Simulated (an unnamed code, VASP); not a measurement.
# AlGaP2: VASP beside the unnamed code, part 2 of 2

Aim: how closely do two programs agree when they are given the same cell, functional and k mesh? The cell is taken from a series of runs on this material, whose earlier steps may have relaxed, scaled, displaced or heated it; both programs get it as it stands.

VASP 6.6.1 and the unnamed code.

So far: Starting point; the unnamed code: relaxation of cell and atoms, PBEsol; VASP: relaxation of cell and atoms, PBEsol; Differences.

## 5. VASP: zone-centre phonons, PBEsol

Level of this step: PBEsol; plane waves and PAW (Al, Ga_d, P) (VASP).

Second derivatives magnify differences that forces hide, and they need a tight electronic threshold.

Input file INCAR:

```
SYSTEM = AlGaP2
PREC = Accurate
ENCUT = 500
EDIFF = 1E-08
NELM = 120
ISMEAR = 0
SIGMA = 0.01
LREAL = .FALSE.
ALGO = Normal
GGA = PS
NBANDS = 19
LORBIT = 11
LWAVE = .FALSE.
LCHARG = .FALSE.
ISIF = 2
IBRION = 8
LEPSILON = .TRUE.
LASPH = .TRUE.
GGA_COMPAT = .FALSE.
EFERMI = MIDGAP
KPAR = 2
```

Input file POSCAR:

```
AlGaP2
1.0
    3.8590823437      0.0000000000      0.0000000000
    0.0000000000      3.8590823437      0.0000000000
    0.0000000000      0.0000000000      5.4523478655
Al Ga P
1 1 2
Direct
    0.5000000000      0.5000000000      0.5000000000
    0.0000000000      0.0000000000      0.0000000000
    0.0000000000      0.5000000000      0.2496783549
    0.5000000000      0.0000000000      0.7503216451
```

Input file KPOINTS:

```
Automatic mesh
0
Gamma
8 8 6
0 0 0
```

Potentials, in the order of the species: Al, Ga_d and P (PBE family, release 64).

Run with:

```console
$ mpirun -np 2 vasp_std
```

Numbers of over 12 decimals in the logs are rounded to 6 here.

What it wrote:

```text
[banner, memory and clock lines left out]
running    2 mpi-ranks, on    1 nodes
[...]
[... a notice as in an earlier step ...]

 LDA part: xc-table for (Slater+PW92), standard interpolation
 POSCAR, INCAR and KPOINTS ok, starting setup
[...]
entering main loop
       N       E                     dE             d eps       ncg     rms          rms(c)
DAV:   1     0.133110382543E+03    0.13311E+03   -0.11831E+04  2369   0.154E+03
DAV:   2    -0.743645532921E+01   -0.14055E+03   -0.13517E+03  2499   0.332E+02
DAV:   3    -0.211402936243E+02   -0.13704E+02   -0.13463E+02  2725   0.880E+01
DAV:   4    -0.215558426893E+02   -0.41555E+00   -0.41460E+00  2986   0.150E+01
[...]
DAV:  14    -0.209017592893E+02   -0.13864E-07   -0.91306E-08  3079   0.412E-03    0.408E-04
DAV:  15    -0.209017593141E+02   -0.24805E-07   -0.12964E-08  1741   0.989E-04    0.238E-04
DAV:  16    -0.209017593095E+02    0.45625E-08   -0.27578E-09  1473   0.526E-04
   1 F= -.20901759E+02 E0= -.20901759E+02  d E =0.000000E+00
[...]
RMM:  14    -0.497462762487E-01   -0.27200E-08   -0.56001E-08  9287   0.247E-05    0.258E-07
 first order change of Fermi-energy   0.80179E-04
 force on displaced ion       3 direction 2 :   0.000 -10.179   0.000
 Born effective charge ion    3 direction 2 :   0.000  -2.286  -0.000
 Linear response progress:
  Degree of freedom:   7/  7
       N       E                     dE             d eps       ncg     rms          rms(c)
RMM:   1    -0.608486597598E-01   -0.60849E-01    0.24976E-02  8400   0.156E+00
RMM:   2    -0.566610431411E-01    0.41876E-02   -0.49088E-03  7138   0.405E-01    0.115E-01
RMM:   3    -0.567807136475E-01   -0.11967E-03   -0.58130E-04  7672   0.143E-01    0.526E-02
RMM:   4    -0.569695231545E-01   -0.18881E-03   -0.13201E-04  7716   0.636E-02    0.184E-02
[...]
RMM:  11    -0.570161703014E-01    0.91234E-07    0.21874E-08  8307   0.861E-05    0.516E-06
RMM:  12    -0.570161922050E-01   -0.21904E-07    0.85888E-09  8127   0.444E-05    0.462E-06
RMM:  13    -0.570161933355E-01   -0.11305E-08    0.65136E-09  8121   0.298E-05    0.221E-06
 first order change of Fermi-energy  -0.92856E+00
 force on displaced ion       3 direction 3 :   0.000   0.000 -12.089
 Born effective charge ion    3 direction 3 :   0.000   0.000  -2.217
 Born effective charges drift removed
 Linear response finished
```

From OUTCAR (step 5):

```text
 POSITION                                       TOTAL-FORCE (eV/Angst)
 -----------------------------------------------------------------------------------
      1.92954      1.92954      2.72617         0.000000     -0.000000      0.000000
      0.00000      0.00000      0.00000        -0.000000     -0.000000      0.000000
      0.00000      1.92954      1.36133         0.000000      0.000000     -0.009190
      1.92954      0.00000      4.09101         0.000000     -0.000000      0.009190
 -----------------------------------------------------------------------------------
    total drift:                               -0.000000     -0.000000      0.000000

 MACROSCOPIC STATIC DIELECTRIC TENSOR (including local field effects in DFT)
 ------------------------------------------------------
           9.711771    -0.000000     0.000000
           0.000000     9.711771     0.000000
           0.000000     0.000000     9.464625
 ------------------------------------------------------

 MACROSCOPIC STATIC DIELECTRIC TENSOR IONIC CONTRIBUTION
 ------------------------------------------------------
           2.158416    -0.000000     0.000000
          -0.000000     2.158416     0.000000
           0.000000     0.000000     2.206890
 ------------------------------------------------------

[... 1 part as in an earlier step ...]
```

## 6. The unnamed code: zone-centre phonons, PBEsol

The same cell, functional and mesh now go to the unnamed code, which takes its cutoff from its data sets.

The cell is taken from a series of runs on this material, whose earlier steps may have relaxed, scaled, displaced or heated it; both programs get it as it stands.

Input file input.yaml:

```yaml
crystal:
  lattice:
    - [3.8590823437, 0.0, 0.0]
    - [0.0, 3.8590823437, 0.0]
    - [0.0, 0.0, 5.4523478655]
  atoms:
    - { symbol: Al, position: [0.5, 0.5, 0.5] }
    - { symbol: Ga, position: [0.0, 0.0, 0.0] }
    - { symbol: P, position: [0.0, 0.5, 0.2496783549] }
    - { symbol: P, position: [0.5, 0.0, 0.7503216451] }
kpoints:
  mp_grid: { grid: [8, 8, 6] }
hamiltonian:
  xc: pbesol
scf:
  occupations: { method: fixed }
output:
  eigenvalues: true
phonons:
  method: dfpt
  dielectric: true
  rigid_motions: translations
```

Run with:

```console
$ dft run input.yaml --threads 2 --pin off --max-ram 5120MiB --backend cpu --events-out ev --progress --plain --runs-dir out
```

What it wrote:

```text
[...]
Crystal: 4 atoms, lattice volume = 81.199 Å³
Basis set: ecut = 420 eV, 1611 PW (Γ), exchange–correlation on 54×54×80 points (8 copies of the dense FFT grid, shifted against one another)
Bands: 17, of which v1, the nominal top of the filled ones, is band 13 counted from 1 (12 counted from 0)
Symmetry: 8 space group operations
k-points: 196 of 384 (irreducible under 1 space group operation, time reversal used)
[...]
optical modes at Γ + LO–TO along q̂ = [1.0000, 0.0000, 0.0000]:
      ω (cm⁻¹)  modes    IR ((D/Å)²/amu)
[...]
optical modes at Γ + LO–TO along q̂ = [0.0000, 1.0000, 0.0000]:
      ω (cm⁻¹)  modes    IR ((D/Å)²/amu)
[...]
optical modes at Γ + LO–TO along q̂ = [0.0000, 0.0000, 1.0000]:
      ω (cm⁻¹)  modes    IR ((D/Å)²/amu)
[...]
345.52      2             8.0744
        354.15      1             0.0000
        433.59      2            16.7524
        466.17      1            12.2576
[key lines of the parts left out:]
SCF converged after 9 iterations
Free energy (F): -5749.775896 eV
Fermi energy:    5.982974 eV
```

Run time: 95 s. Hardware: 2 threads of Intel Xeon Platinum 8581C at 2.30GHz (Emerald Rapids), shared host; peak memory 1.5 GiB.

## 7. Differences

What differs besides the data sets and the points named for the pairs above, as far as they apply: VASP's response is taken on the typed mesh, the unnamed code refines its own for the field response alone. Total energies have different zeros and are not compared.

Both answers:

| quantity | unnamed code | VASP | difference |
| --- | --- | --- | --- |
| ε∞ xx | 9.46 | 9.71 | -2.63 % |
| ε∞ yy | 9.46 | 9.71 | -2.63 % |
| ε∞ zz | 9.45 | 9.46 | -0.17 % |
| Born charge of Al1 (mean of the diagonal) (e) | 2.17 | 2.18 | -0.01 |
| Born charge of Ga2 (mean of the diagonal) (e) | 2.19 | 2.22 | -0.03 |
| Born charge of P3 (mean of the diagonal) (e) | -2.18 | -2.20 | +0.02 |
| optical mode 1 to 2 (cm⁻¹) | 117.5 | 117.4 | +0.12 % |
| optical mode 3 (cm⁻¹) | 295.0 | 294.9 | +0.02 % |
| optical mode 4 to 5 (cm⁻¹) | 345.5 | 344.2 | +0.40 % |
| optical mode 6 (cm⁻¹) | 354.1 | 353.8 | +0.09 % |
| optical mode 7 (cm⁻¹) | 429.2 | 428.9 | +0.09 % |
| optical mode 8 to 9 (cm⁻¹) | 433.6 | 433.8 | -0.06 % |

Modes are paired by rising frequency, not by their patterns, so a pair may set unlike modes beside each other; they are those without the splitting of longitudinal modes.

## 8. What came out

| Property | Result |
| --- | --- |
| difference in volume (relaxation of cell and atoms, PBEsol) | 0.027 % |
| r.m.s. difference of the optical zone-centre modes, each program's sorted by frequency (zone-centre phonons, PBEsol) | 0.68 cm⁻¹ |
| difference in ε∞ xx (zone-centre phonons, PBEsol) | -2.6 % |

In words: The difference in volume is 0.027 % (relaxation of cell and atoms, PBEsol), within the 1.2 % picked in this series as the mark of a large difference, as far as the stopping tolerances let one tell. Among the rows given in per cent, the largest difference of the zone-centre phonons, PBEsol pair is in ε∞ xx, -2.6 %. How closely two codes agree says nothing of how well the functional describes the real material.

[Lines on the potential files, build, host, timing and source positions are cut from VASP's logs without a mark.]

[Logs are printed without paths, hosts, clocks, repeated set-up lines and the standing remarks that a program may print on its own settings, such as how far it seeks lower states.]

[Hosts, paths, dates, database ids (printed as entryN), source tags and the programs' standing remarks are cut or masked in the printed files.]

[VASP runs that did not converge can be left out without a line of their own.]
